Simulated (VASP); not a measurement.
# RbSrCO3F: molecular dynamics, part 2 of 4

How do the atoms of RbSrCO3F move at these temperatures? The start is a cell from a database of measured crystal structures.

VASP 6.6.1; LDA; plane waves and PAW (Sr_sv, Rb_pv, F, O, C).

So far. Step 2 (Relax the host): The run ended after 9 ionic steps, 0.069 eV below its first step, once forces and stress met EDIFFG = -0.02. The relaxed cell has a = 5.198, c = 4.700 Å (conventional setting).

### 3. Relax the host again, on a new basis

The volume changed by more than 5 %, so the plane waves of the start no longer fit; a second relaxation removes that error.

The input, INCAR:

```
SYSTEM = RbSrCO3F
PREC = Accurate
ENCUT = 520
EDIFF = 1E-06
NELM = 120
ISMEAR = 0
SIGMA = 0.1
LREAL = .FALSE.
ALGO = Normal
GGA = CA
NBANDS = 30
LORBIT = 11
LWAVE = .FALSE.
LCHARG = .FALSE.
KPAR = 4
IBRION = 2
NSW = 30
ISIF = 3
EDIFFG = -0.02
POTIM = 0.4
```

The input, POSCAR:

```
RbSrCO3F
1.0
    5.1979230171      0.0000000000      0.0000000000
   -2.5989615085      4.5015333797      0.0000000000
    0.0000000000      0.0000000000      4.6995014286
Sr Rb F O C
1 1 1 3 1
Direct
    0.3333333333      0.6666666667      0.5000000000
    0.0000000000      0.0000000000      0.0000000000
    0.3333333333      0.6666666667      0.0000000000
    0.3802669208      0.1901334604      0.5000000000
    0.8098665396      0.1901334604      0.5000000000
    0.8098665396      0.6197330792      0.5000000000
    0.6666666667      0.3333333333      0.5000000000
```

The input, KPOINTS:

```
Automatic mesh
0
Gamma
4 4 4
0 0 0
```

The projector-augmented-wave data sets are Sr_sv, Rb_pv, F, O and C (LDA family, release 64).

Command:

```
mpirun -np 4 vasp_std
```

The log of the run:

```text
[... set-up lines as in an earlier step ...]
 entering main loop
       N       E                     dE             d eps       ncg     rms          rms(c)
DAV:   1     0.328650582644E+03    0.32865E+03   -0.23338E+04   720   0.144E+03
DAV:   2    -0.306198681862E+02   -0.35927E+03   -0.34756E+03   936   0.347E+02
DAV:   3    -0.541990207493E+02   -0.23579E+02   -0.23507E+02  1048   0.905E+01
DAV:   4    -0.547259038542E+02   -0.52688E+00   -0.52613E+00  1132   0.105E+01
DAV:   5    -0.547366347973E+02   -0.10731E-01   -0.10731E-01   970   0.109E+00    0.220E+01
DAV:   6    -0.500724592388E+02    0.46642E+01   -0.18226E+01   818   0.271E+01    0.183E+01
DAV:   7    -0.499237687044E+02    0.14869E+00   -0.16933E+00   922   0.695E+00    0.943E+00
DAV:   8    -0.497985583970E+02    0.12521E+00   -0.35801E-01   878   0.381E+00    0.148E+00
DAV:   9    -0.497836140662E+02    0.14944E-01   -0.80853E-02   928   0.157E+00    0.448E-01
DAV:  10    -0.497841872187E+02   -0.57315E-03   -0.96411E-03   906   0.536E-01    0.249E-01
DAV:  11    -0.497842952327E+02   -0.10801E-03   -0.74152E-04   888   0.164E-01    0.646E-02
DAV:  12    -0.497844302653E+02   -0.13503E-03   -0.38024E-04   894   0.119E-01    0.310E-02
DAV:  13    -0.497844434274E+02   -0.13162E-04   -0.68542E-05   968   0.448E-02    0.176E-02
DAV:  14    -0.497844452156E+02   -0.17881E-05   -0.47869E-06   852   0.132E-02    0.531E-03
DAV:  15    -0.497844457674E+02   -0.55182E-06   -0.84366E-07   634   0.548E-03
   1 F= -.49784446E+02 E0= -.49784446E+02  d E =-.497844E+02
 curvature:   0.00 expect dE= 0.000E+00 dE for cont linesearch  0.000E+00
 trial: gam= 0.00000 g(F)=  0.376E-04 g(S)=  0.712E-04 ort = 0.000E+00 (trialstep = 0.100E+01)
 search vector abs. value=  0.109E-03
 reached required accuracy - stopping structural energy minimisation
```

The job ended after 18 s (4 MPI ranks of AMD EPYC 7R43, shared host; peak memory 0.76 GiB; 69 s of CPU time).

From OUTCAR (step 3):

```text
  LATTYP: Found a hexagonal cell.
 ALAT       =     5.1979230171
 C/A-ratio  =     0.9041113947

The static configuration has the point symmetry D_3h.

 Found     12 irreducible k-points:

   ENCUT  =  520.0 eV  38.22 Ry    6.18 a.u.   9.66  9.66  8.74*2*pi/ulx,y,z

   NELECT =      46.0000    total number of electrons

 E-fermi :  -0.2964

 k-point     1 :       0.0000    0.0000    0.0000
  band No.  band energies     occupation
    ...
     19      -2.2877      2.00000
     20      -2.2877      2.00000
     21      -2.1187      2.00000
     22      -2.1187      2.00000
     23      -0.7910      2.00000
     24       3.2504      0.00000
     25       5.1303      0.00000
     26       5.7529      0.00000
     27       5.7529      0.00000
     28       7.3677      0.00000
    ...

 k-point     2 :       0.2500    0.0000    0.0000
  band No.  band energies     occupation
    ...
     19      -2.7052      2.00000
     20      -2.3197      2.00000
     21      -2.2288      2.00000
     22      -2.2123      2.00000
     23      -1.0964      2.00000
     24       3.9604      0.00000
     25       4.9776      0.00000
     26       5.9293      0.00000
     27       6.3210      0.00000
     28       6.6925      0.00000
    ...

  Total       -0.0721796     -0.0721796     -0.0498696     -0.0000000      0.0000000      0.0000000
  in kB       -1.0516784     -1.0516784     -0.7266146     -0.0000000      0.0000000      0.0000000
  external PRESSURE =      -0.9433238 kB  Pullay stress =       0.0000000 kB

  energy-cutoff  :      520.00
  volume of cell :      109.96
      direct lattice vectors                 reciprocal lattice vectors
     5.197923017  0.000000000  0.000000000     0.192384534  0.111073263  0.000000000
    -2.598961508  4.501533380  0.000000000     0.000000000  0.222146526  0.000000000
     0.000000000  0.000000000  4.699501429     0.000000000  0.000000000  0.212788530

 POSITION                                       TOTAL-FORCE (eV/Angst)
 -----------------------------------------------------------------------------------
     -0.00000      3.00102      2.34975         0.000000      0.000000     -0.000000
      0.00000      0.00000      0.00000         0.000000      0.000000     -0.000000
     -0.00000      3.00102      0.00000         0.000000      0.000000     -0.000000
      1.48245      0.85589      2.34975        -0.015616     -0.009016      0.000000
      3.71547      0.85589      2.34975         0.015616     -0.009016      0.000000
      2.59896      2.78975      2.34975         0.000000      0.018032     -0.000000
      2.59896      1.50051      2.34975         0.000000     -0.000000     -0.000000
 -----------------------------------------------------------------------------------
    total drift:                               -0.000003      0.000001     -0.000000

  FREE ENERGIE OF THE ION-ELECTRON SYSTEM (eV)
  ---------------------------------------------------
  free  energy   TOTEN  =       -49.7844457674 eV

  energy  without entropy=      -49.7844457674  energy(sigma->0) =      -49.78444577

 total charge
# of ion       s       p       d       tot
------------------------------------------
    1        2.006   5.808   0.232   8.046
    2        0.060   6.042   0.088   6.190
    3        1.725   4.345   0.000   6.070
    4        1.558   3.578   0.000   5.136
    5        1.558   3.578   0.000   5.136
    6        1.558   3.578   0.000   5.136
    7        0.851   1.729   0.000   2.581
--------------------------------------------------
tot          9.317  28.657   0.319  38.294

[... 5 parts as in an earlier step ...]

[... 6 further parts left out ...]
```

CONTCAR:

```
RbSrCO3F
   1.00000000000000
     5.1979230170999999    0.0000000000000000    0.0000000000000000
    -2.5989615085000000    4.5015333796999997    0.0000000000000000
     0.0000000000000000    0.0000000000000000    4.6995014285999996
  Sr              Rb              F               O               C
     1     1     1     3     1
Direct
     0.3333333332999970    0.6666666667000030    0.5000000000000000
     0.0000000000000000    0.0000000000000000    0.0000000000000000
     0.3333333332999970    0.6666666667000030    0.0000000000000000
     0.3802669207999969    0.1901334603999985    0.5000000000000000
     0.8098665396000015    0.1901334603999985    0.5000000000000000
     0.8098665396000015    0.6197330792000031    0.5000000000000000
     0.6666666667000030    0.3333333332999970    0.5000000000000000
```

Little changed from the start: no atom moved by 0.005 Å and no cell edge by 0.1 %.

This step gave:

- electronic cycles: 15
- free energy (TOTEN): -49.78 eV
- Fermi energy: -0.2964 eV
- gap on the k-mesh: 4.038 eV
- least direct gap on the k-mesh: 4.041 eV

The start already met the threshold, so nothing moved.

(Continued in part 3 of 4.)

[Lines on the potential files, build, host, timing and source positions are cut from VASP's logs without a mark.]

[Logs are printed without paths, hosts, clocks, repeated set-up lines and the standing remarks that a program may print on its own settings, such as how far it seeks lower states.]

[Hosts, paths, dates, database ids (printed as entryN), source tags and the programs' standing remarks are cut or masked in the printed files.]

[Runs that stopped without an error message from VASP are left out.]
